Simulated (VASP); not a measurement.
# YMg6Si (Amm2) in VASP: further runs, part 2 of 2

VASP 6.6.1. Earlier steps stand in the parts before.

## (3) Equation of state, LDA

Input file run.py:

```python
from ase.calculators.vasp import Vasp
from ase.eos import EquationOfState
from ase.io import Trajectory
from ase.spacegroup import crystal
from ase.units import GPa

atoms = crystal(
    ['Y', 'Si', 'Mg', 'Mg', 'Mg', 'Mg'],
    basis=[[0.5, 0.0, 0.177332], [0.5, 0.5, 0.160656], [0.0, 0.5, 0.320027], [0.0, 0.0, 0.338721], [0.0, 0.253067, 0.07706], [0.5, 0.750254, 0.42457]],
    spacegroup=38,
    setting=1,
    cellpar=[5.08297, 6.062741, 11.681772, 90.0, 90.0, 90.0],
    primitive_cell=True,
)
calc = Vasp(
    directory='calc',
    xc='lda',
    pp='LDA',
    setups='recommended',
    pp_version='54',
    prec='Accurate',
    encut=520,
    ediff=1e-06,
    ismear=-5,
    sigma=0.05,
    lreal=False,
    lasph=True,
    nelm=60,
    algo='Normal',
    isif=2,
    lwave=False,
    lcharg=False,
    kpts=[5, 5, 5],
    gamma=False,
)
atoms.calc = calc
cell = atoms.cell.copy()
volumes, energies = [], []
traj = Trajectory('eos.traj', 'w')
for x in [0.94, 0.96, 0.98, 1.0, 1.02, 1.04, 1.06]:
    atoms.set_cell(cell * x ** (1 / 3), scale_atoms=True)
    volumes.append(atoms.get_volume())
    energies.append(atoms.get_potential_energy())
    traj.write(atoms)
    print(f'{x:5.2f} {volumes[-1]:12.5f} {energies[-1]:14.6f}')

v0, e0, B = EquationOfState(volumes, energies, eos='murnaghan').fit()
print(f'V0 = {v0:.4f} A^3, E0 = {e0:.6f} eV, B = {B / GPa:.2f} GPa')
```

Potentials or basis: VASP PAW LDA potentials, release 54 (Y_sv, Mg, Si).

Command:

```
$ python run.py
```

Standard output:

```text
0.94    169.19719     -24.368774
 0.96    172.79713     -24.348473
 0.98    176.39707     -24.307287
 1.00    179.99701     -24.247430
 1.02    183.59695     -24.170652
 1.04    187.19689     -24.078656
 1.06    190.79683     -23.973042
<dir> UserWarning: The minimum volume of your fit is not in your volumes.  You may not have a minimum in your dataset!
  warnings.warn(
V0 = 167.8256 A^3, E0 = -24.370508 eV, B = 50.43 GPa
```

OUTCAR:

```text
ENCUT = 520.000000
   EDIFF = 1.00e-06
   PREC = Accurate
   ISIF = 2
   ISMEAR = -5
   NELM = 60
   LASPH = .TRUE.
   LREAL = .FALSE.

 ion  position               nearest neighbor table
   1  0.823  0.177  0.500-   8 3.10   8 3.10   2 3.23   2 3.23   6 3.25   6 3.25   7 3.25   7 3.25
                             3 3.32   4 3.32   4 3.38   3 3.38
   2  0.661  0.339  0.000-   5 3.10   5 3.10   4 3.18   3 3.18   4 3.18   3 3.18   7 3.22   6 3.22
                             1 3.23   1 3.23   6 3.49   7 3.49
   3  0.326  0.175  0.500-   4 3.09   4 3.09   6 3.16   6 3.16   2 3.18   2 3.18   8 3.21   5 3.26
                             5 3.26   1 3.32   1 3.38
   4  0.825  0.674  0.500-   3 3.09   3 3.09   7 3.16   7 3.16   2 3.18   2 3.18   8 3.21   5 3.26
                             5 3.26   1 3.32   1 3.38
   5  0.180  0.820  0.000-   2 3.10   2 3.10   8 3.21   8 3.21   3 3.26   4 3.26   4 3.26   3 3.26
                             7 3.27   6 3.27   6 3.44   7 3.44
   6  0.176  0.330  0.000-   7 3.05   7 3.13   3 3.16   3 3.16   8 3.17   8 3.17   2 3.22   1 3.25
                             1 3.25   5 3.27   5 3.44   2 3.49
   7  0.670  0.824  0.000-   6 3.05   6 3.13   4 3.16   4 3.16   8 3.17   8 3.17   2 3.22   1 3.25
                             1 3.25   5 3.27   5 3.44   2 3.49
   8  0.339  0.661  0.500-   1 3.10   1 3.10   7 3.17   6 3.17   7 3.17   6 3.17   4 3.21   3 3.21
                             5 3.21   5 3.21

  LATTYP: Found a base centered orthorhombic cell.
 ALAT       =     6.1816484626
 B/A-ratio  =     1.9268136310
 C/A-ratio  =     0.8383947129

  Lattice vectors:

 A1 = (   0.0000000000,   3.0908242313,  -5.9554422599)
 A2 = (   0.0000000000,   3.0908242313,   5.9554422599)
 A3 = (   5.1826613880,   0.0000000000,   0.0000000000)

Analysis of symmetry for initial positions (statically):
=====================================================================
 Subroutine PRICEL returns:
 Original cell was already a primitive cell.

 Routine SETGRP: Setting up the symmetry group for a
 base centered orthorhombic supercell.

 Subroutine GETGRP returns: Found  4 space group operations
 (whereof  4 operations were pure point group operations)
 out of a pool of  8 trial point group operations.

The static configuration has the point symmetry C_2v.

Analysis of symmetry for dynamics (positions and initial velocities):
=====================================================================
 Subroutine PRICEL returns:
 Original cell was already a primitive cell.

 Routine SETGRP: Setting up the symmetry group for a
 base centered orthorhombic supercell.

 Subroutine GETGRP returns: Found  4 space group operations
 (whereof  4 operations were pure point group operations)
 out of a pool of  8 trial point group operations.
[... 129 lines left out ...]
   EFERMI =   0.00;   METHOD = LEGACY
   ISMEAR =    -5;   SIGMA  =   0.05  broadening in eV -4-tet -1-fermi 0-gaus
   EFERMI_NEDOS =   21; number of points for ismear=-14 and -15
   IALGO  =     38    algorithm
   IMIX   =      4    mixing-type and parameters
     AMIX     =   0.40;   BMIX     =  1.00
     AMIX_MAG =   1.60;   BMIX_MAG =  1.00
  volume/ion in A,a.u.               =      23.85       160.95
  Fermi-wavevector in a.u.,A,eV,Ry     =   0.853111  1.612147  9.902305  0.727799
  Thomas-Fermi vector in A             =   1.969503
   LORBIT       =      0    0 simple, 1 ext, 2 COOP (PROOUT), +10 PAW based schemes
   GGA     = CA    functional components
   LHFCALC =     F    Hartree Fock is set to
   AEXX    =    0.0000 exact exchange contribution
   IVDW    =     0    specifies the selected vdW correction
   LEPSILON=     F    determine dielectric tensor
   LRPA    =     F    only Hartree local field effects (RPA)
 non-spin polarized calculation
 Fermi weights with tetrahedron method with Bloechl corrections
  energy-cutoff  :      520.00
  volume of cell :      190.80
 maximum number of plane-waves:      5162
 NGX is ok and might be reduce to    50
   NGX = 25   NGY = 25   NGZ = 19

 number of electron      26.9999999 magnetization

 Free energy of the ion-electron system (eV)
  ---------------------------------------------------
  ext. energy  EPLUGINS =         0.00000000
  ---------------------------------------------------
  free energy    TOTEN  =       -23.97304198 eV

  energy without entropy =      -23.97304198  energy(sigma->0) =      -23.97304198

 E-fermi :   2.8790     XC(G=0):  -8.9688

 val. band max:        2.8918679391   @ k =   0.2000   0.2000   0.0000
 cond. band min:       2.8400345713   @ k =   0.2000   0.0000   0.4000
 fundamental gap:     -0.0518333678
 Fermi energy:         2.8790036685

 k-point     1 :       0.0000    0.0000    0.0000
  band No.  band energies     occupation
      1     -39.6941      2.00000
      2     -19.8918      2.00000
      3     -19.8111      2.00000
      4     -19.8046      2.00000
      5      -5.1160      2.00000
      6      -1.9857      2.00000
[... 481 lines left out ...]
      5      -4.4358      2.00000
      6      -2.0656      2.00000
[... 10 lines left out ...]
     17       4.0907      0.00000
     18       4.7080      0.00000

 [... further k-points ...]

------------------------ aborting loop because EDIFF is reached ----------------------------------------

  FORCE on cell =-STRESS in cart. coord.  units (eV):
  Direction    XX          YY          ZZ          XY          YZ          ZX
  --------------------------------------------------------------------------------------
  -------------------------------------------------------------------------------------
  Total       -6.3730353     -6.1388464     -5.3595864      0.0000000      0.0000000      0.0000000
  in kB      -53.5162592    -51.5497061    -45.0060295      0.0000000      0.0000000      0.0000000
  external PRESSURE =     -50.0239982 kB  Pullay stress =       0.0000000 kB

 VOLUME and BASIS-vectors are now :
 -----------------------------------------------------------------------------
  energy-cutoff  :      520.00
  volume of cell :      190.80
      direct lattice vectors                 reciprocal lattice vectors
     0.000000000  3.090824231 -5.955442260     0.000000000  0.161769147 -0.083956821
     0.000000000  3.090824231  5.955442260     0.000000000  0.161769147  0.083956821
     5.182661388  0.000000000  0.000000000     0.192951058  0.000000000  0.000000000

 POSITION                                       TOTAL-FORCE (eV/Angst)
 -----------------------------------------------------------------------------------
      2.59133      3.09082     -3.84326         0.000000      0.000000     -0.005443
      0.00000      3.09082     -1.92098         0.000000      0.000000      0.000432
      2.59133      1.54698     -0.89844         0.000000      0.022867      0.056979
      2.59133      4.63467     -0.89844         0.000000     -0.022867      0.056979
      0.00000      3.09082      3.81180         0.000000      0.000000     -0.101427
      0.00000      1.56437      0.91785         0.000000     -0.042050      0.024709
      0.00000      4.61728      0.91785         0.000000      0.042050      0.024709
      2.59133      3.09082      1.91356         0.000000      0.000000     -0.056937
 -----------------------------------------------------------------------------------
    total drift:                                0.000000      0.000000     -0.000221

  FREE ENERGIE OF THE ION-ELECTRON SYSTEM (eV)
  ---------------------------------------------------
  free  energy   TOTEN  =       -23.9730419814 eV

  energy  without entropy=      -23.9730419814  energy(sigma->0) =      -23.97304198
```

INCAR:

```text
ENCUT = 520.000000
SIGMA = 0.050000
EDIFF = 1.00e-06
ALGO = Normal
PREC = Accurate
ISIF = 2
ISMEAR = -5
NELM = 60
LASPH = .TRUE.
LCHARG = .FALSE.
LWAVE = .FALSE.
LREAL = .FALSE.
```

Run time: 7.4 min. Hardware: 1 thread of Intel Xeon 6975P-C (Granite Rapids), shared host; peak memory 0.31 GiB.

What came out:

```yaml
Equilibrium_volume: "20.98 Å³/atom (rough: see the caveat)"
Bulk_modulus_at_fixed_shape_and_positions: 50 GPa (rough)
```

Energy against volume, from the lowest point:
| volume (Å³/atom) | energy (meV/atom) |
| --- | --- |
| 21.150 | 0.00 |
| 21.600 | 2.54 |
| 22.050 | 7.69 |
| 22.500 | 15.17 |
| 22.950 | 24.77 |
| 23.400 | 36.26 |
| 23.850 | 49.47 |

Caveat: the minimum lies near or beyond the end of the volumes run; the cell was scaled at fixed shape and fractional positions, which overstates the stiffness of a crystal with free parameters, most of all of layers and chains.

## (4) Electric field gradients, AM05

Input file INCAR:

```
SYSTEM = YMg6Si
PREC = Accurate
ENCUT = 500
EDIFF = 1E-8
ISMEAR = 1
SIGMA = 0.1
LREAL = .FALSE.
LASPH = .TRUE.
NELM = 60
ALGO = Normal
ISIF = 2
LWAVE = .FALSE.
LCHARG = .FALSE.
GGA = AM
LEFG = .TRUE.
```

Input file KPOINTS:

```
regular mesh
0
Monkhorst
  5 5 5
  0 0 0
```

Input file POSCAR:

```
YMg6Si
1.0
    5.0829700000      0.0000000000      0.0000000000
    0.0000000000      3.0313705000      5.8408860000
    0.0000000000     -3.0313705000      5.8408860000
Y Si Mg
1 1 6
Direct
    0.5000000000      0.1773320000      0.1773320000
    0.5000000000      0.6606560000      0.6606560000
    0.0000000000      0.8200270000      0.8200270000
    0.0000000000      0.3387210000      0.3387210000
    0.0000000000      0.3301270000      0.8239930000
    0.0000000000      0.8239930000      0.3301270000
    0.5000000000      0.1748240000      0.6743160000
    0.5000000000      0.6743160000      0.1748240000
```

Potentials or basis: VASP PAW PBE potentials, release 64 (Y_sv, Si, Mg).

Command:

```
$ cat potpaw_PBE.64/Y_sv/POTCAR potpaw_PBE.64/Si/POTCAR potpaw_PBE.64/Mg/POTCAR > POTCAR
$ mpirun -np 1 vasp_std > vasp.out
```

OUTCAR:

```text
SYSTEM = YMg6Si
   PREC = Accurate
   ENCUT = 500
   EDIFF = 1E-8
   ISMEAR = 1
   LREAL = .FALSE.
   LASPH = .TRUE.
   NELM = 60
   ISIF = 2
   GGA = AM

 ion  position               nearest neighbor table
   1  0.500  0.177  0.177-   2 3.04   2 3.04   4 3.16   4 3.16   6 3.19   5 3.19   5 3.19   6 3.19
                             8 3.26   7 3.26   8 3.32   7 3.32
   2  0.500  0.661  0.661-   1 3.04   1 3.04   5 3.11   6 3.11   5 3.11   6 3.11   7 3.15   8 3.15
                             3 3.15   3 3.15
   3  0.000  0.820  0.820-   4 3.04   4 3.04   2 3.15   2 3.15   8 3.20   7 3.20   7 3.20   8 3.20
                             6 3.21   5 3.21   5 3.37   6 3.37
   4  0.000  0.339  0.339-   3 3.04   3 3.04   7 3.12   8 3.12   7 3.12   8 3.12   5 3.16   6 3.16
                             1 3.16   1 3.16   6 3.42   5 3.42
   5  0.000  0.330  0.824-   6 2.99   6 3.07   7 3.10   7 3.10   2 3.11   2 3.11   4 3.16   1 3.19
                             1 3.19   3 3.21   3 3.37   4 3.42
   6  0.000  0.824  0.330-   5 2.99   5 3.07   8 3.10   8 3.10   2 3.11   2 3.11   4 3.16   1 3.19
                             1 3.19   3 3.21   3 3.37   4 3.42
   7  0.500  0.175  0.674-   8 3.03   8 3.03   5 3.10   5 3.10   4 3.12   4 3.12   2 3.15   3 3.20
                             3 3.20   1 3.26   1 3.32
   8  0.500  0.674  0.175-   7 3.03   7 3.03   6 3.10   6 3.10   4 3.12   4 3.12   2 3.15   3 3.20
                             3 3.20   1 3.26   1 3.32

  LATTYP: Found a base centered orthorhombic cell.
 ALAT       =     6.0627410000
 B/A-ratio  =     1.9268136310
 C/A-ratio  =     0.8383947129

  Lattice vectors:

 A1 = (   0.0000000000,   3.0313705000,  -5.8408860000)
 A2 = (   0.0000000000,   3.0313705000,   5.8408860000)
 A3 = (   5.0829700000,   0.0000000000,   0.0000000000)

Analysis of symmetry for initial positions (statically):
=====================================================================
 Subroutine PRICEL returns:
 Original cell was already a primitive cell.

 Routine SETGRP: Setting up the symmetry group for a
 base centered orthorhombic supercell.

 Subroutine GETGRP returns: Found  4 space group operations
 (whereof  4 operations were pure point group operations)
 out of a pool of  8 trial point group operations.

The static configuration has the point symmetry C_2v.

Analysis of symmetry for dynamics (positions and initial velocities):
=====================================================================
 Subroutine PRICEL returns:
 Original cell was already a primitive cell.

 Routine SETGRP: Setting up the symmetry group for a
 base centered orthorhombic supercell.

 Subroutine GETGRP returns: Found  4 space group operations
 (whereof  4 operations were pure point group operations)
 out of a pool of  8 trial point group operations.

The dynamic configuration has the point symmetry C_2v.

 Subroutine INISYM returns: Found  4 space group operations
 (whereof  4 operations are pure point group operations),
 and found     1 'primitive' translations

----------------------------------------------------------------------------------------

                                     Primitive cell

[... 144 lines left out ...]
  ---------------------------------------------------
  ext. energy  EPLUGINS =         0.00000000
  ---------------------------------------------------
  free energy    TOTEN  =       -22.31732926 eV

  energy without entropy =      -22.31634788  energy(sigma->0) =      -22.31700214

 E-fermi :   3.3106     XC(G=0):  -9.0166

 val. band max:        3.3102693587   @ k =   0.4000   0.2000   0.0000
 cond. band min:       3.3178507029   @ k =   0.2000   0.0000   0.0000
 fundamental gap:      0.0075813441
 Fermi energy:         3.3105877955

 k-point     1 :       0.0000    0.0000    0.0000
  band No.  band energies     occupation
      1     -39.2002      2.00000
      2     -19.3335      2.00000
      3     -19.2601      2.00000
      4     -19.2403      2.00000
      5      -4.8931      2.00000
      6      -1.5975      2.00000
[... 481 lines left out ...]
      5      -4.1751      2.00000
      6      -1.7615      2.00000
[... 10 lines left out ...]
     17       4.6166     -0.00000
     18       5.1385     -0.00000

 [... further k-points ...]

------------------------ aborting loop because EDIFF is reached ----------------------------------------

  FORCE on cell =-STRESS in cart. coord.  units (eV):
  Direction    XX          YY          ZZ          XY          YZ          ZX
  --------------------------------------------------------------------------------------
  -------------------------------------------------------------------------------------
  Total       -1.6468530     -0.3619468     -1.4477931      0.0000000      0.0000000      0.0000000
  in kB      -14.6588577     -3.2217364    -12.8869990      0.0000000      0.0000000      0.0000000
  external PRESSURE =     -10.2558644 kB  Pullay stress =       0.0000000 kB

 VOLUME and BASIS-vectors are now :
 -----------------------------------------------------------------------------
  energy-cutoff  :      500.00
  volume of cell :      180.00
      direct lattice vectors                 reciprocal lattice vectors
     5.082970000  0.000000000  0.000000000     0.196735373  0.000000000  0.000000000
     0.000000000  3.031370500  5.840886000     0.000000000  0.164941897  0.085603451
     0.000000000 -3.031370500  5.840886000     0.000000000 -0.164941897  0.085603451

 POSITION                                       TOTAL-FORCE (eV/Angst)
 -----------------------------------------------------------------------------------
      2.54149      0.00000      2.07155         0.000000      0.000000      0.009961
      2.54149      0.00000      7.71763         0.000000      0.000000     -0.029689
      0.00000      0.00000      9.57937         0.000000      0.000000     -0.120706
      0.00000      0.00000      3.95686         0.000000      0.000000     -0.011348
      0.00000     -1.49709      6.74108         0.000000     -0.014781      0.009438
      0.00000      1.49709      6.74108         0.000000      0.014781      0.009438
      2.54149     -1.51415      4.95973         0.000000     -0.004850      0.066453
      2.54149      1.51415      4.95973         0.000000      0.004850      0.066453
 -----------------------------------------------------------------------------------
    total drift:                               -0.000000     -0.000000      0.000288

  FREE ENERGIE OF THE ION-ELECTRON SYSTEM (eV)
  ---------------------------------------------------
  free  energy   TOTEN  =       -22.3173292629 eV

  energy  without entropy=      -22.3163478828  energy(sigma->0) =      -22.31700214

 Electric field gradients (V/A^2)
---------------------------------------------------------------------
 ion       V_xx      V_yy      V_zz      V_xy      V_xz      V_yz
---------------------------------------------------------------------
   1      55.621   -46.994    -8.627     0.000    -0.000    -0.000
   2      29.775   -51.911    22.136     0.000     0.000     0.000
   3       3.509    -6.001     2.491    -0.000     0.000     0.000
   4      -5.364     1.578     3.786     0.000    -0.000     0.000
   5       1.067    -3.332     2.265     0.000    -0.000     4.589
   6       1.067    -3.332     2.265    -0.000     0.000    -4.589
   7       1.293    -2.746     1.453    -0.000     0.000    11.203
   8       1.293    -2.746     1.453     0.000     0.000   -11.203
---------------------------------------------------------------------

 Electric field gradients after diagonalization (V/A^2)
 (convention: |V_zz| > |V_xx| > |V_yy|)
----------------------------------------------------------------------
 ion       V_xx      V_yy      V_zz     asymmetry (V_yy - V_xx)/ V_zz
----------------------------------------------------------------------
   1     -46.994    -8.627    55.621       0.690
   2      29.775    22.136   -51.911       0.147
   3       3.509     2.491    -6.001       0.170
   4       3.786     1.578    -5.364       0.412
   5       4.841     1.067    -5.908       0.639
   6       4.841     1.067    -5.908       0.639
   7      10.752     1.293   -12.045       0.785
   8      10.752     1.293   -12.045       0.785
----------------------------------------------------------------------

           NMR quadrupolar parameters

 Cq : quadrupolar parameter    Cq=e*Q*V_zz/h
 eta: asymmetry parameters     (V_yy - V_xx)/ V_zz
 Q  : nuclear electric quadrupole moment in mb (millibarn)
----------------------------------------------------------------------
 ion       Cq(MHz)       eta       Q (mb)
----------------------------------------------------------------------
   1       0.134       0.690       1.000
   2      -0.126       0.147       1.000
   3      -0.015       0.170       1.000
   4      -0.013       0.412       1.000
   5      -0.014       0.639       1.000
   6      -0.014       0.639       1.000
   7      -0.029       0.785       1.000
   8      -0.029       0.785       1.000
----------------------------------------------------------------------
```

Run time: 84 s. Hardware: 1 thread of Intel Xeon 6975P-C (Granite Rapids), shared host; peak memory 0.34 GiB.

What came out:

```yaml
Free_energy: -22.3173 eV
Pressure: -1.0 GPa
Largest_force: 0.121 eV/Å
```

Forces in eV/Å, atoms in the order of the input:
```
Y    0.000  0.000  0.010
Si   0.000  0.000 -0.030
Mg   0.000  0.000 -0.121
Mg   0.000  0.000 -0.011
Mg   0.000 -0.015  0.009
Mg   0.000  0.015  0.009
Mg   0.000 -0.005  0.066
Mg   0.000  0.005  0.066
```

Stress tensor (GPa, compression positive):
```
-1.47  0.00  0.00
 0.00 -0.32  0.00
 0.00  0.00 -1.29
```

Electric field gradients, principal values (V/Å²):
```
atom     Vxx      Vyy      Vzz
 1 Y  -8.627  -46.994   55.621
2 Si  22.136   29.775  -51.911
3 Mg   2.491    3.509   -6.001
4 Mg   1.578    3.786   -5.364
5 Mg   1.067    4.841   -5.908
6 Mg   1.067    4.841   -5.908
7 Mg   1.293   10.752  -12.045
8 Mg   1.293   10.752  -12.045
```

Caveat: the PAW data sets were made with another functional, which shifts forces and pressure a little.
